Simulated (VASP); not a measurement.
# Ta5Si3N (P6_3/mcm) in VASP: single point with PBEsol

Aim: the single point of Ta5Si3N with PBEsol.

Program: VASP 6.6.1. These are calculated values, not measurements. Logs are shortened: lines on timing, memory, paths and dates and some standing lists are left out, and cuts for length are marked.

### 1 The cell of the first run

Symmetry: P6_3/mcm, No. 193, hexagonal system. The conventional cell has a = 7.416 Å, b = 7.416 Å, c = 5.349 Å, α = 90.00°, β = 90.00°, γ = 120.00°. Within 3.3 Å of Ta (site symmetry m2m) lie 2 N at 2.19 Å and 5 Si at 2.62 to 2.96 Å and 10 Ta at 3.01 to 3.20 Å. Within 3.5 Å of Ta (site symmetry 32) lie 6 Si at 2.62 Å and 8 Ta at 2.67 to 3.20 Å. Si (site symmetry m2m) has 9 Ta at 2.62 to 2.96 Å and 2 Si at 3.02 Å and 2 N at 3.29 Å within 3.4 Å. N (site symmetry -3m) has 6 Ta at 2.19 Å and 2 N at 2.67 Å within 2.9 Å.

### 2 Single point, PBEsol

INCAR reads:

```
ALGO = Normal ; EDIFF = 1E-6
ENCUT = 520 ; GGA = PS
ISIF = 2 ; ISMEAR = 0
LASPH = True ; LCHARG = False
LREAL = Auto ; LWAVE = False
NBANDS = 87 ; NELM = 60
PREC = Accurate ; SIGMA = 0.1
```

KPOINTS reads:

```
k-points
0
Gamma
  6 6 8
```

POSCAR reads:

```
Ta5Si3N
1.0
    7.4162721209      0.0000000000      0.0000000000
   -3.7081360604      6.4226800581      0.0000000000
    0.0000000000      0.0000000000      5.3494245647
Ta Si N
10 6 2
Direct
    0.0000000000      0.7654320726      0.2500000000
    0.0000000000      0.2345679274      0.7500000000
    0.2345679274      0.2345679274      0.2500000000
    0.7654320726      0.7654320726      0.7500000000
    0.7654320726      0.0000000000      0.2500000000
    0.2345679274      0.0000000000      0.7500000000
    0.6666666667      0.3333333333      0.0000000000
    0.3333333333      0.6666666667      0.0000000000
    0.3333333333      0.6666666667      0.5000000000
    0.6666666667      0.3333333333      0.5000000000
    0.0000000000      0.4054908318      0.2500000000
    0.0000000000      0.5945091682      0.7500000000
    0.5945091682      0.5945091682      0.2500000000
    0.4054908318      0.4054908318      0.7500000000
    0.4054908318      0.0000000000      0.2500000000
    0.5945091682      0.0000000000      0.7500000000
    0.0000000000      0.0000000000      0.0000000000
    0.0000000000      0.0000000000      0.5000000000
```

Potentials or basis: VASP PAW PBE potentials, release 64 (Ta_pv, Si, N).

Launch:

```bash
> cat potpaw_PBE.64/Ta_pv/POTCAR potpaw_PBE.64/Si/POTCAR potpaw_PBE.64/N/POTCAR > POTCAR
> mpirun -np 1 vasp_std > vasp.out
```

OUTCAR:

```text
EDIFF = 1E-6
   ENCUT = 520
   GGA = PS
   ISIF = 2
   ISMEAR = 0
   LASPH = True
   LREAL = Auto
   NELM = 60
   PREC = Accurate

 ion  position               nearest neighbor table
   1  0.000  0.765  0.250-  17 2.19  18 2.19  13 2.62  15 2.62  11 2.67  12 2.96  12 2.96   5 3.01
                             3 3.01   4 3.19   4 3.19   6 3.19   6 3.19   9 3.20   8 3.20  10 3.20
   2  0.000  0.235  0.750-  17 2.19  18 2.19  14 2.62  16 2.62  12 2.67  11 2.96  11 2.96   6 3.01
                             4 3.01   3 3.19   3 3.19   5 3.19   5 3.19  10 3.20   7 3.20   8 3.20
   3  0.235  0.235  0.250-  17 2.19  18 2.19  15 2.62  11 2.62  13 2.67  14 2.96  14 2.96   1 3.01
                             5 3.01   6 3.19   6 3.19   2 3.19   2 3.19   9 3.20   8 3.20  10 3.20
   4  0.765  0.765  0.750-  17 2.19  18 2.19  16 2.62  12 2.62  14 2.67  13 2.96  13 2.96   2 3.01
                             6 3.01   5 3.19   5 3.19   1 3.19   1 3.19  10 3.20   7 3.20   8 3.20
   5  0.765  0.000  0.250-  17 2.19  18 2.19  13 2.62  11 2.62  15 2.67  16 2.96  16 2.96   1 3.01
                             3 3.01   4 3.19   4 3.19   2 3.19   2 3.19  10 3.20   7 3.20   8 3.20
   6  0.235  0.000  0.750-  17 2.19  18 2.19  14 2.62  12 2.62  16 2.67  15 2.96  15 2.96   2 3.01
                             4 3.01   3 3.19   3 3.19   1 3.19   1 3.19   9 3.20   8 3.20  10 3.20
   7  0.667  0.333  0.000-  16 2.62  11 2.62  15 2.62  12 2.62  13 2.62  14 2.62  10 2.67  10 2.67
                             5 3.20   2 3.20   1 3.20   6 3.20   4 3.20   3 3.20
   8  0.333  0.667  0.000-  15 2.62  12 2.62  16 2.62  11 2.62  14 2.62  13 2.62   9 2.67   9 2.67
                             6 3.20   1 3.20   2 3.20   5 3.20   3 3.20   4 3.20
   9  0.333  0.667  0.500-  15 2.62  12 2.62  16 2.62  11 2.62  14 2.62  13 2.62   8 2.67   8 2.67
                             6 3.20   1 3.20   2 3.20   5 3.20   3 3.20   4 3.20
  10  0.667  0.333  0.500-  16 2.62  11 2.62  15 2.62  12 2.62  13 2.62  14 2.62   7 2.67   7 2.67
                             5 3.20   2 3.20   1 3.20   6 3.20   4 3.20   3 3.20
  11  0.000  0.405  0.250-   3 2.62   5 2.62   7 2.62  10 2.62   9 2.62   8 2.62   1 2.67   2 2.96
                             2 2.96  12 3.02  12 3.02
  12  0.000  0.595  0.750-   4 2.62   6 2.62   8 2.62   9 2.62   7 2.62  10 2.62   2 2.67   1 2.96
                             1 2.96  11 3.02  11 3.02
  13  0.595  0.595  0.250-   5 2.62   1 2.62   7 2.62  10 2.62   9 2.62   8 2.62   3 2.67   4 2.96
                             4 2.96  14 3.02  14 3.02
  14  0.405  0.405  0.750-   6 2.62   2 2.62   8 2.62   9 2.62   7 2.62  10 2.62   4 2.67   3 2.96
                             3 2.96  13 3.02  13 3.02
  15  0.405  0.000  0.250-   3 2.62   1 2.62   8 2.62   9 2.62   7 2.62  10 2.62   5 2.67   6 2.96
                             6 2.96  16 3.02  16 3.02
  16  0.595  0.000  0.750-   4 2.62   2 2.62   7 2.62  10 2.62   9 2.62   8 2.62   6 2.67   5 2.96
                             5 2.96  15 3.02  15 3.02
  17  0.000  0.000  0.000-   1 2.19   2 2.19   5 2.19   6 2.19   3 2.19   4 2.19
  18  0.000  0.000  0.500-   1 2.19   2 2.19   5 2.19   6 2.19   3 2.19   4 2.19

  LATTYP: Found a hexagonal cell.
 ALAT       =     7.4162721209
 C/A-ratio  =     0.7213090994

  Lattice vectors:

 A1 = (   7.4162721209,   0.0000000000,   0.0000000000)
 A2 = (  -3.7081360604,   6.4226800581,   0.0000000000)
 A3 = (   0.0000000000,   0.0000000000,   5.3494245647)

Analysis of symmetry for initial positions (statically):
=====================================================================
 Subroutine PRICEL returns:
 Original cell was already a primitive cell.

 Routine SETGRP: Setting up the symmetry group for a
 hexagonal supercell.

 Subroutine GETGRP returns: Found 24 space group operations
 (whereof 12 operations were pure point group operations)
 out of a pool of 24 trial point group operations.

The static configuration has the point symmetry D_3d.
 The point group associated with its full space group is D_6h.

Analysis of symmetry for dynamics (positions and initial velocities):
=====================================================================
 Subroutine PRICEL returns:
 Original cell was already a primitive cell.

 Routine SETGRP: Setting up the symmetry group for a
 hexagonal supercell.

 Subroutine GETGRP returns: Found 24 space group operations
 (whereof 12 operations were pure point group operations)
 out of a pool of 24 trial point group operations.

The dynamic configuration has the point symmetry D_3d.
 The point group associated with its full space group is D_6h.

 Subroutine INISYM returns: Found 24 space group operations
 (whereof 12 operations are pure point group operations),
 and found     1 'primitive' translations

----------------------------------------------------------------------------------------

                                     Primitive cell

  volume of cell :     254.8056

  direct lattice vectors                    reciprocal lattice vectors
     7.416272121  0.000000000  0.000000000     0.134838634  0.077849121  0.000000000
    -3.708136060  6.422680058  0.000000000     0.000000000  0.155698243  0.000000000
     0.000000000  0.000000000  5.349424565     0.000000000  0.000000000  0.186935994

  length of vectors
     7.416272121  7.416272121  5.349424565     0.155698243  0.155698243  0.186935994

  position of ions in fractional coordinates (direct lattice)
     0.000000000  0.765432073  0.250000000
     0.000000000  0.234567927  0.750000000
     0.234567927  0.234567927  0.250000000
     0.765432073  0.765432073  0.750000000
     0.765432073  0.000000000  0.250000000
     0.234567927  0.000000000  0.750000000
[... 10 lines left out ...]
     0.000000000  0.000000000  0.000000000
     0.000000000  0.000000000  0.500000000

  ion indices of the primitive-cell ions
   primitive index   ion index
                 1           1
                 2           2
                 3           3
                 4           4
                 5           5
                 6           6
[... 10 lines left out ...]
                17          17
                18          18

----------------------------------------------------------------------------------------

 KPOINTS: k-points

Automatic generation of k-mesh.
 Grid dimensions read from file:
 generate k-points for:    6    6    8

 Generating k-lattice:

  Cartesian coordinates                     Fractional coordinates (reciprocal lattice)
     0.022473106  0.012974854  0.000000000     0.166666667  0.000000000  0.000000000
     0.000000000  0.025949707  0.000000000     0.000000000  0.166666667  0.000000000
     0.000000000  0.000000000  0.023366999     0.000000000  0.000000000  0.125000000

  Length of vectors
     0.025949707  0.025949707  0.023366999

  Shift w.r.t. Gamma in fractional coordinates (k-lattice)
     0.000000000  0.000000000  0.000000000

 Subroutine IBZKPT returns following result:
 ===========================================

 Found     35 irreducible k-points:

 Following reciprocal coordinates:
            Coordinates               Weight
  0.000000  0.000000  0.000000      1.000000
  0.166667 -0.000000  0.000000      6.000000
  0.333333 -0.000000  0.000000      6.000000
  0.500000 -0.000000  0.000000      3.000000
  0.166667  0.166667  0.000000      6.000000
  0.333333  0.166667  0.000000     12.000000
[... 16 lines left out ...]
  0.166667 -0.000000  0.375000     12.000000
  0.333333 -0.000000  0.375000     12.000000
 [... further k-points ...]
   k-points           NKPTS =     35   k-points in BZ     NKDIM =     35   number of bands    NBANDS=     87
   number of dos      NEDOS =    301   number of ions     NIONS =     18
   total plane-waves  NPLWV = 125440
   dimension x,y,z NGX =    56 NGY =   56 NGZ =   40
   dimension x,y,z NGXF=   112 NGYF=  112 NGZF=   80
   ions per type =              10   6   2
   NGX,Y,Z   is equivalent  to a cutoff of  12.55, 12.55, 12.43 a.u.
   NGXF,Y,Z  is equivalent  to a cutoff of  25.11, 25.11, 24.86 a.u.
 SYSTEM =  unknown system
   PREC   = accura    normal or accurate (medium, high low for compatibility)
   ISTART =      0    job   : 0-new  1-cont  2-samecut
   ICHARG =      2    charge: 1-file 2-atom 10-const
   ISPIN  =      1    spin polarized calculation?
   LNONCOLLINEAR =      F non collinear calculations
   LSORBIT =      F    spin-orbit coupling
   LASPH  =      T    aspherical Exc in radial PAW
   ENCUT  =  520.0 eV  38.22 Ry    6.18 a.u.  13.79 13.79  9.95*2*pi/ulx,y,z
   NELM   =     60;   NELMIN=  2; NELMDL= -5     # of ELM steps
   EDIFF  = 0.1E-05   stopping-criterion for ELM
   LREAL  =      T    real-space projection
   EDIFFG = 0.1E-04   stopping-criterion for IOM
   NSW    =      0    number of steps for IOM
   IBRION =     -1    ionic relax: 0-MD 1-quasi-New 2-CG
   NFREE  =      0    steps in history (QN), initial steepest desc. (CG)
   ISIF   =      2    stress and relaxation
   ISYM   =      2    0-nonsym 1-usesym 2-fastsym
   POTIM  = 0.5000    time-step for ionic-motion
   TEBEG  =    0.0;   TEEND  =   0.0 temperature during run
   PSTRESS=    0.0 pullay stress
   NELECT =     144.0000    total number of electrons
   NUPDOWN=      -1.0000    fix difference up-down
   EMIN   =  10.00;   EMAX   =-10.00  energy-range for DOS
   EFERMI =   0.00;   METHOD = LEGACY
   ISMEAR =     0;   SIGMA  =   0.10  broadening in eV -4-tet -1-fermi 0-gaus
   EFERMI_NEDOS =   21; number of points for ismear=-14 and -15
   IALGO  =     38    algorithm
   IMIX   =      4    mixing-type and parameters
     AMIX     =   0.40;   BMIX     =  1.00
     AMIX_MAG =   1.60;   BMIX_MAG =  1.00
  volume/ion in A,a.u.               =      14.16        95.53
  Fermi-wavevector in a.u.,A,eV,Ry     =   1.353503  2.557750 24.925482  1.831971
  Thomas-Fermi vector in A             =   2.480753
   LORBIT       =      0    0 simple, 1 ext, 2 COOP (PROOUT), +10 PAW based schemes
   GGA     = PS    functional components
   LHFCALC =     F    Hartree Fock is set to
   AEXX    =    0.0000 exact exchange contribution
   IVDW    =     0    specifies the selected vdW correction
   LEPSILON=     F    determine dielectric tensor
   LRPA    =     F    only Hartree local field effects (RPA)
 non-spin polarized calculation
 Gauss-broadening in eV      SIGMA  =   0.10
  energy-cutoff  :      520.00
  volume of cell :      254.81
 maximum number of plane-waves:      6920
 NGX is ok and might be reduce to    56
   NGX = 27   NGY = 27   NGZ = 19

 number of electron     143.9999998 magnetization

 Free energy of the ion-electron system (eV)
  ---------------------------------------------------
  ext. energy  EPLUGINS =         0.00000000
  ---------------------------------------------------
  free energy    TOTEN  =      -191.32483493 eV

  energy without entropy =     -191.29419086  energy(sigma->0) =     -191.30951289

 E-fermi :   8.5667     XC(G=0): -12.7334

 val. band max:        8.5183322005   @ k =   0.5000  -0.0000   0.5000
 cond. band min:       8.5716749779   @ k =   0.3333   0.1667   0.3750
 fundamental gap:      0.0533427773
 Fermi energy:         8.5666529187

 k-point     1 :       0.0000    0.0000    0.0000
  band No.  band energies     occupation
      1     -26.8698      2.00000
      2     -26.7825      2.00000
      3     -26.7476      2.00000
      4     -26.6008      2.00000
      5     -26.6008      2.00000
      6     -26.5260      2.00000
[... 76 lines left out ...]
     83      11.0467      0.00000
     84      11.1203      0.00000

 k-point     2 :       0.1667   -0.0000    0.0000
  band No.  band energies     occupation
      1     -26.8725      2.00000
      2     -26.7841      2.00000
      3     -26.7428      2.00000
      4     -26.6018      2.00000
      5     -26.6003      2.00000
      6     -26.5510      2.00000
[... 1908 lines left out ...]
      1     -26.8545      2.00000
      2     -26.8255      2.00000
      3     -26.6336      2.00000
      4     -26.6305      2.00000
      5     -26.5974      2.00000
      6     -26.5943      2.00000
[... 76 lines left out ...]
     83      10.3695      0.00000
     84      10.7630      0.00000

 [... further k-points ...]

 [bands above 84 left out]

------------------------ aborting loop because EDIFF is reached ----------------------------------------

  FORCE on cell =-STRESS in cart. coord.  units (eV):
  Direction    XX          YY          ZZ          XY          YZ          ZX
  --------------------------------------------------------------------------------------
  -------------------------------------------------------------------------------------
  Total        0.6971013      0.6971013      0.6860299      0.0000000      0.0000000      0.0000000
  in kB        4.3832625      4.3832625      4.3136470      0.0000000      0.0000000      0.0000000
  external PRESSURE =       4.3600573 kB  Pullay stress =       0.0000000 kB

 VOLUME and BASIS-vectors are now :
 -----------------------------------------------------------------------------
  energy-cutoff  :      520.00
  volume of cell :      254.81
      direct lattice vectors                 reciprocal lattice vectors
     7.416272121  0.000000000  0.000000000     0.134838634  0.077849121  0.000000000
    -3.708136060  6.422680058  0.000000000     0.000000000  0.155698243  0.000000000
     0.000000000  0.000000000  5.349424565     0.000000000  0.000000000  0.186935994

 POSITION                                       TOTAL-FORCE (eV/Angst)
 -----------------------------------------------------------------------------------
     -2.83833      4.91613      1.33736         0.015186     -0.026303     -0.000000
     -0.86981      1.50655      4.01207        -0.015186      0.026303      0.000000
      0.86981      1.50655      1.33736         0.015186      0.026303      0.000000
      2.83833      4.91613      4.01207        -0.015186     -0.026303      0.000000
      5.67665      0.00000      1.33736        -0.030372      0.000000     -0.000000
      1.73962      0.00000      4.01207         0.030372      0.000000      0.000000
[... 10 lines left out ...]
      0.00000      0.00000      0.00000        -0.000000      0.000000     -0.000000
      0.00000      0.00000      2.67471        -0.000000      0.000000     -0.000000
 -----------------------------------------------------------------------------------
    total drift:                                0.000000     -0.000000     -0.000000

  FREE ENERGIE OF THE ION-ELECTRON SYSTEM (eV)
  ---------------------------------------------------
  free  energy   TOTEN  =      -191.3248349319 eV

  energy  without entropy=     -191.2941908566  energy(sigma->0) =     -191.30951289
```

It took 18 min on 1 thread of Intel Xeon 6975P-C (Granite Rapids), shared host; peak memory 0.65 GiB.

Results:

```yaml
Free_energy: -191.3248 eV
Pressure: 0.4 GPa
Largest_force: 0.030 eV/Å
Band_gap_on_the_k_mesh: zero (bands 72 and 73 overlap by 1.74 eV)
```

Forces in eV/Å, atoms in the order of the input:
```
Ta   0.015 -0.026  0.000
Ta  -0.015  0.026  0.000
Ta   0.015  0.026  0.000
Ta  -0.015 -0.026  0.000
Ta  -0.030  0.000  0.000
Ta   0.030  0.000  0.000
Ta   0.000  0.000  0.000
Ta   0.000  0.000  0.000
Ta   0.000  0.000  0.000
Ta   0.000  0.000  0.000
Si  -0.003  0.005  0.000
Si   0.003 -0.005  0.000
Si  -0.003 -0.005  0.000
Si   0.003  0.005  0.000
Si   0.006  0.000  0.000
Si  -0.006  0.000  0.000
N    0.000  0.000  0.000
N    0.000  0.000  0.000
```

Caveat: the PAW data sets were made with another functional, which shifts forces and pressure a little; spin-orbit coupling is left out, which moves the levels of the heavy elements.

The gap in the log of VASP goes by the Fermi energy; the results here count the filled bands.